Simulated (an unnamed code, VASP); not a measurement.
# Cross-check of Al32HO47 (H_O) between VASP and the unnamed code, part 2 of 3

One calculation is typed for both programs; each brings its own data sets. How far apart do they land? Of the first pair: The structure shown is the start of the unnamed-code relaxation below; VASP solves that cell, so the two are compared at the walk's first step.

VASP 6.6.1 and the unnamed code.

So far: Set-up; the unnamed code: relaxation, PBEsol.

## Step 3: VASP: single point, PBEsol, start cell, pair 1

Level of this step: PBEsol; plane waves and PAW (Al, O, H) (VASP).

The same cell, functional and mesh now go to VASP, with its own data sets.

Lines of VASP's logs that name or quote its potential files are left out.

Input file INCAR:

```
SYSTEM = Al32HO47
PREC = Accurate
ENCUT = 520
EDIFF = 1E-06
NELM = 120
ISMEAR = 0
SIGMA = 0.01
LREAL = Auto
ALGO = Normal
GGA = PS
NELECT = 378
NBANDS = 248
LORBIT = 11
LWAVE = .FALSE.
LCHARG = .FALSE.
ISIF = 2
ISYM = 0
LASPH = .TRUE.
GGA_COMPAT = .FALSE.
EFERMI = MIDGAP
NCORE = 2
```

Input file POSCAR:

```
Al32HO47
1.0
    4.7738674274      2.7561936443      8.6765380597
   -4.7738674274      2.7561936443      8.6765380597
    0.0000000000     -5.5123872885      8.6765380597
Al O H
32 47 1
Direct
    0.3302868418      0.3216135804      0.3220644174
    0.4245536651      0.4272805947      0.4308721518
    0.0712693315      0.0792102726      0.0698519368
    0.1736083091      0.1796472284      0.1792636503
    0.3283470172      0.3210994342      0.8197377915
    0.4268017990      0.4316027283      0.9229371661
    0.0783671516      0.0682250601      0.5739029855
    0.1715952562      0.1761971854      0.6817362642
    0.3218494570      0.8283059174      0.3262063855
    0.4311347563      0.9272268736      0.4239405848
    0.0790427638      0.5689763523      0.0752461951
    0.1766548150      0.6814828263      0.1712859535
    0.3260804337      0.8281635008      0.8182927941
    0.4293428785      0.9296521218      0.9233680647
    0.0691779409      0.5737573069      0.5795665066
    0.1697440717      0.6778457392      0.6790536394
    0.8241774305      0.3210369398      0.3212385988
    0.9246130882      0.4308570224      0.4209568346
    0.5760713868      0.0760457711      0.0676318891
    0.6757023751      0.1735596079      0.1820016315
    0.8300509529      0.3202831311      0.8232183723
    0.9262101145      0.4307129027      0.9203746635
    0.5734546005      0.0793007440      0.5688629930
    0.6719000543      0.1813577350      0.6772997797
    0.8253441645      0.8178667889      0.3254661714
    0.9242999947      0.9294103168      0.4292106949
    0.5745398625      0.5776036258      0.0752219570
    0.6736732517      0.6810528031      0.1715874252
    0.8184994013      0.8232429348      0.8285734571
    0.9223929474      0.9252166538      0.9250131700
    0.5681442452      0.5738283159      0.5779598471
    0.6782073330      0.6793713787      0.6698422341
    0.2247617963      0.0296891399      0.3762556846
    0.4752507814      0.1244580488      0.2806079445
    0.0291937474      0.3690284883      0.2232801381
    0.3716069216      0.2278270596      0.0248458829
    0.1300943294      0.2744795706      0.4685532559
    0.2739719114      0.4781242082      0.1236884328
    0.2206082230      0.0254599466      0.8812748943
    0.4726072371      0.1238047147      0.7735279848
    0.0239239332      0.3780602862      0.7261402621
    0.3717283213      0.2229579562      0.5251252111
    0.1204295711      0.2836609578      0.9710224386
    0.2716567942      0.4750241928      0.6264197724
    0.2186303189      0.5242087671      0.3790088138
    0.4717292452      0.6192934603      0.2821379858
    0.0315241893      0.8769678598      0.2159360272
    0.3772357965      0.7216684866      0.0314264931
    0.1297444087      0.7738540424      0.4742733358
    0.2826706486      0.9697619954      0.1268127322
    0.2249693844      0.5305884705      0.8687723679
    0.4693532130      0.6313254528      0.7760284826
    0.0296494882      0.8695749912      0.7266912837
    0.3771216944      0.7169815720      0.5325134675
    0.1287643086      0.7773336388      0.9664044133
    0.2777249743      0.9702224201      0.6215700200
    0.7238074000      0.0329761086      0.3708483801
    0.9745450408      0.1294009178      0.2729873203
    0.5279274827      0.3728251445      0.2187853652
    0.8705329769      0.2240361802      0.0327944218
    0.7791618493      0.4742757120      0.1272887051
    0.7159309796      0.0316178834      0.8766404050
    0.9666825465      0.1299142322      0.7773824384
    0.5243632231      0.3715793406      0.7271154928
    0.8768562918      0.2246565716      0.5216028197
    0.6301170521      0.2789967026      0.9701327706
    0.7765190071      0.4692052783      0.6312753760
    0.7179031199      0.5269072421      0.3749325473
    0.9662018045      0.6267874775      0.2784225516
    0.5250731666      0.8811121697      0.2214124340
    0.8721472901      0.7246281118      0.0322573877
    0.6200818696      0.7831634826      0.4707134650
    0.7799475024      0.9665898869      0.1245179658
    0.7247708539      0.5321368912      0.8699882442
    0.9745102159      0.6224501670      0.7822681593
    0.5221370498      0.8764820386      0.7264395320
    0.8791139573      0.7175281965      0.5254501915
    0.6244159797      0.7835008331      0.9672281884
    0.7831327702      0.9696417199      0.6206744429
    0.6290841088      0.2799246431      0.4709974116
```

Input file KPOINTS:

```
Points of the shifted mesh
1
Reciprocal
 0.2500000000  0.2500000000  0.2500000000 1
```

PAW data sets: Al, O and H (PBE family, release 64).

The run is started by

```sh
$ mpirun -np 8 vasp_std
```

Numbers of over 12 decimals in the logs are rounded to 6 here.

Output:

```text
[banner, memory and clock lines left out]
running    8 mpi-ranks, on    1 nodes
[...]
|                                                                             |
|               ----> ADVICE to this user running VASP <----                  |
|                                                                             |
|     You enforced a specific xc type in the INCAR file but a different       |
|     [... a line on the potential file left out ...]
|     I HOPE YOU KNOW WHAT YOU ARE DOING!                                     |
|                                                                             |

 LDA part: xc-table for (Slater+PW92), standard interpolation
 POSCAR, INCAR and KPOINTS ok, starting setup
[...]
entering main loop
       N       E                     dE             d eps       ncg     rms          rms(c)
DAV:   1     0.194935039193E+04    0.19494E+04   -0.19943E+05   496   0.145E+03
DAV:   2    -0.547988379152E+03   -0.24973E+04   -0.24374E+04   592   0.314E+02
DAV:   3    -0.684443370571E+03   -0.13645E+03   -0.13579E+03   600   0.772E+01
DAV:   4    -0.685948599329E+03   -0.15052E+01   -0.15015E+01   600   0.885E+00
DAV:   5    -0.685971599549E+03   -0.23000E-01   -0.22981E-01   592   0.105E+00BRMIX: very serious problems
 the old and the new charge density differ
 old charge density:   379.00000 new  378.00000
    0.463E+01
DAV:   6    -0.628727345257E+03    0.57244E+02   -0.22979E+02   568   0.295E+01    0.171E+01
DAV:   7    -0.628235579611E+03    0.49177E+00   -0.59435E+00   576   0.514E+00    0.925E+00
DAV:   8    -0.627894861444E+03    0.34072E+00   -0.58383E-01   592   0.233E+00    0.249E+00
DAV:   9    -0.627878819028E+03    0.16042E-01   -0.13447E-01   608   0.102E+00    0.792E-01
[...]
DAV:  14    -0.627881985996E+03   -0.47949E-05   -0.71707E-05   592   0.194E-02    0.154E-02
DAV:  15    -0.627881984059E+03    0.19369E-05   -0.77920E-06   568   0.912E-03    0.598E-03
DAV:  16    -0.627881983649E+03    0.41032E-06   -0.44844E-06   528   0.576E-03
   1 F= -.62788198E+03 E0= -.62788198E+03  d E =0.000000E+00
```

Hardware: 8 MPI ranks of AMD EPYC 7R43 (Zen 3), shared host.

From OUTCAR (step 3):

```text
  FREE ENERGIE OF THE ION-ELECTRON SYSTEM (eV)
  ---------------------------------------------------
  free  energy   TOTEN  =      -627.8819836490 eV

  energy  without entropy=     -627.8819836490  energy(sigma->0) =     -627.88198365
```

The run ends at a pressure of -2.16 GPa, with forces up to 3.4 eV/Å.

## Step 4: Side by side

Known differences besides the potentials themselves: fixed occupations in the unnamed code, narrow Gaussian smearing in VASP; the cutoff is 420 eV in the unnamed code and 520 eV in VASP (PREC = Accurate, projectors in real space); the unnamed code makes its cores anew for this functional, VASP keeps those of its PBE data sets. Total energies have different zeros and are not compared.

Forces on 9 of the 80 atoms, those with the largest forces and the largest differences (eV/Å; atoms numbered as in POSCAR):

```
atom        unnamed x, y, z           VASP x, y, z
 Al2  -2.555, 0.386, -2.156  -2.536, 0.379, -2.162
 Al5  -1.863, -1.383, 0.613  -1.869, -1.387, 0.611
Al17    0.433, 1.961, 2.152    0.421, 1.948, 2.159
Al23  1.144, -2.107, -2.214  1.154, -2.117, -2.207
Al24   1.972, -0.891, 1.783   1.989, -0.889, 1.772
Al26   1.729, 1.476, -0.962   1.749, 1.498, -0.975
 O35   -1.291, 0.412, 0.866   -1.313, 0.414, 0.881
 O42    1.172, 0.075, 1.993    1.167, 0.075, 1.993
 O79  -1.962, -0.355, 0.453  -1.980, -0.371, 0.466
```

The forces differ by 9.2 meV/Å r.m.s., which is 1.1 % of the r.m.s. force of 0.822 eV/Å (both taken over all components). The cell carries a charge of +1 e against a uniform background, so its pressure also hangs on how the neutralising background is counted, and in a defect's cell a gap may be the spacing between its levels.

## Step 5: unnamed code: relaxation, PBEsol

This run makes the geometry at which the two programs are then compared.

The structure compared here is the end of the unnamed-code relaxation.

This is the run of step 2 again, met here at its other cell.

## Step 6: VASP: single point, PBEsol, relaxed atoms in a fixed cell, pair 2

The same cell, functional and mesh now go to VASP, with its own data sets.

INCAR is that of step 3.

Input file POSCAR:

```
Al32HO47
1.0
    4.7738674282      2.7561936431      8.6765380600
   -4.7738674286      2.7561936412      8.6765380608
   -0.0000000018     -5.5123872906      8.6765380592
Al O H
32 47 1
Direct
    0.3228193960      0.3237851824      0.3221433791
    0.4152286038      0.4337799717      0.4218410906
    0.0735669697      0.0753556687      0.0730953403
    0.1793763937      0.1758505350      0.1738526172
    0.3240324527      0.3257634447      0.8215038942
    0.4261599338      0.4260699181      0.9259640041
    0.0741119942      0.0739956225      0.5738961171
    0.1755148830      0.1766315999      0.6765258676
    0.3233742020      0.8249656501      0.3244216191
    0.4256961438      0.9259673945      0.4267667730
    0.0750773638      0.5748892107      0.0724258108
    0.1745572264      0.6781005879      0.1756361158
    0.3236061174      0.8229162744      0.8244223947
    0.4247973446      0.9258981668      0.9275600155
    0.0702465384      0.5766666827      0.5746754708
    0.1760575589      0.6774260970      0.6751691246
    0.8343997786      0.3286852824      0.3167443080
    0.9268087003      0.4283808594      0.4267404477
    0.5735155728      0.0738430368      0.0767387969
    0.6759253788      0.1774591726      0.1760514012
    0.8239285600      0.3237608065      0.8245553837
    0.9262470605      0.4261027770      0.9255634021
    0.5700683647      0.0643443668      0.5800342596
    0.6795592696      0.1704824873      0.6861903097
    0.8234657059      0.8245580663      0.3244620999
    0.9255964712      0.9290239292      0.4247640875
    0.5741576939      0.5749336101      0.0728561292
    0.6754651726      0.6776705926      0.1755916822
    0.8248343623      0.8229611242      0.8246294913
    0.9260203602      0.9261020550      0.9276164319
    0.5736983636      0.5744711527      0.5730646097
    0.6761005068      0.6737931850      0.6766823543
    0.2217967407      0.0290298543      0.3746669774
    0.4717195252      0.1254422842      0.2784897421
    0.0310487122      0.3750238979      0.2214694618
    0.3773786854      0.2221305232      0.0251428254
    0.1248123027      0.2778912583      0.4726352207
    0.2780058569      0.4727102216      0.1243142706
    0.2231315794      0.0288526804      0.8743719332
    0.4759706741      0.1284901138      0.7699431561
    0.0278304572      0.3758566812      0.7214948230
    0.3776585711      0.2234249995      0.5271005664
    0.1257379704      0.2787743877      0.9710749484
    0.2791267166      0.4728583115      0.6225405322
    0.2185789985      0.5290536855      0.3755018497
    0.4717965576      0.6249167642      0.2783861559
    0.0262592039      0.8771670834      0.2224884954
    0.3740848067      0.7223570107      0.0290541580
    0.1238902428      0.7794432716      0.4717548923
    0.2777869433      0.9735106278      0.1246315253
    0.2233681603      0.5280396366      0.8733579941
    0.4721365851      0.6240348160      0.7775354238
    0.0264977689      0.8761491390      0.7216757272
    0.3747455551      0.7227444401      0.5276956098
    0.1248122552      0.7784420257      0.9720874957
    0.2782048369      0.9728863126      0.6251402152
    0.7192521206      0.0337663913      0.3766390630
    0.9705052981      0.1279870690      0.2776629070
    0.5274478752      0.3760376668      0.2238471148
    0.8748773375      0.2228317784      0.0277826039
    0.7778179921      0.4721374393      0.1256168717
    0.7225307671      0.0252055495      0.8794043209
    0.9714257081      0.1253817991      0.7776382659
    0.5303766167      0.3738832115      0.7167597975
    0.8719627100      0.2234213262      0.5271012013
    0.6246702061      0.2784355115      0.9721213510
    0.7779034812      0.4720354467      0.6250811357
    0.7221707354      0.5266662456      0.3744916228
    0.9716196961      0.6262087924      0.2778179659
    0.5275704959      0.8752507903      0.2226312567
    0.8755445698      0.7214668417      0.0281713274
    0.6249513366      0.7784073022      0.4720916063
    0.7774880311      0.9729892850      0.1264965670
    0.7220538422      0.5278972575      0.8752728175
    0.9718425960      0.6258871395      0.7770184987
    0.5270964430      0.8711324610      0.7253126227
    0.8722484360      0.7253742398      0.5283950858
    0.6248132711      0.7791489482      0.9713788214
    0.7736658634      0.9805668094      0.6220455984
    0.6248227279      0.2897420854      0.4607423476
```

KPOINTS is that of step 3.

The run is started by

```sh
$ mpirun -np 8 vasp_std
```

Output:

```text
[banner, memory and clock lines left out]
running    8 mpi-ranks, on    1 nodes
[...]
[... a notice as in an earlier step ...]

 LDA part: xc-table for (Slater+PW92), standard interpolation
 POSCAR, INCAR and KPOINTS ok, starting setup
[...]
entering main loop
       N       E                     dE             d eps       ncg     rms          rms(c)
DAV:   1     0.195327845945E+04    0.19533E+04   -0.19941E+05   496   0.145E+03
DAV:   2    -0.544525997529E+03   -0.24978E+04   -0.24375E+04   584   0.314E+02
DAV:   3    -0.686035981827E+03   -0.14151E+03   -0.14080E+03   600   0.783E+01
DAV:   4    -0.687651287623E+03   -0.16153E+01   -0.16112E+01   592   0.910E+00
DAV:   5    -0.687676523165E+03   -0.25236E-01   -0.25214E-01   600   0.108E+00BRMIX: very serious problems
 the old and the new charge density differ
 old charge density:   379.00000 new  378.00001
    0.461E+01
DAV:   6    -0.631496356605E+03    0.56180E+02   -0.22806E+02   576   0.292E+01    0.169E+01
DAV:   7    -0.631073079290E+03    0.42328E+00   -0.52214E+00   568   0.451E+00    0.919E+00
DAV:   8    -0.630792727323E+03    0.28035E+00   -0.45363E-01   592   0.205E+00    0.229E+00
DAV:   9    -0.630789331592E+03    0.33957E-02   -0.10887E-01   600   0.753E-01    0.794E-01
[...]
DAV:  13    -0.630791754936E+03    0.75658E-05   -0.41744E-05   608   0.219E-02    0.188E-02
DAV:  14    -0.630791755880E+03   -0.94456E-06   -0.17408E-05   568   0.905E-03    0.532E-03
DAV:  15    -0.630791755534E+03    0.34607E-06   -0.77945E-07   392   0.314E-03
   1 F= -.63079176E+03 E0= -.63079176E+03  d E =0.000000E+00
```

Hardware: 8 MPI ranks of AMD EPYC 7R43 (Zen 3), shared host.

Parts of OUTCAR (step 6):

```text
  FREE ENERGIE OF THE ION-ELECTRON SYSTEM (eV)
  ---------------------------------------------------
  free  energy   TOTEN  =      -630.7917555343 eV

  energy  without entropy=     -630.7917555343  energy(sigma->0) =     -630.79175553
```

The run ends at a pressure of -2.64 GPa, with forces up to 0.017 eV/Å.

## Step 7: Comparison

Compared:

```
              quantity  unnamed  VASP  difference
gap on the k mesh (eV)   6.366  6.367      -0.001
```

The largest component of a force difference here is 13 meV/Å. A gap on the mesh is an upper bound, since the band edges may lie between its points. The cell carries a charge of +1 e against a uniform background, so its pressure also hangs on how the neutralising background is counted, and in a defect's cell a gap may be the spacing between its levels.

(Part 2 of 3 ends here.)

[Lines on the potential files, build, host, timing and source positions are cut from VASP's logs without a mark.]

[Logs are printed without paths, hosts, clocks, repeated set-up lines and the standing remarks that a program may print on its own settings, such as how far it seeks lower states.]

[Hosts, paths, dates, database ids (printed as entryN), source tags and the programs' standing remarks are cut or masked in the printed files.]

[VASP runs that did not converge can be left out without a line of their own.]
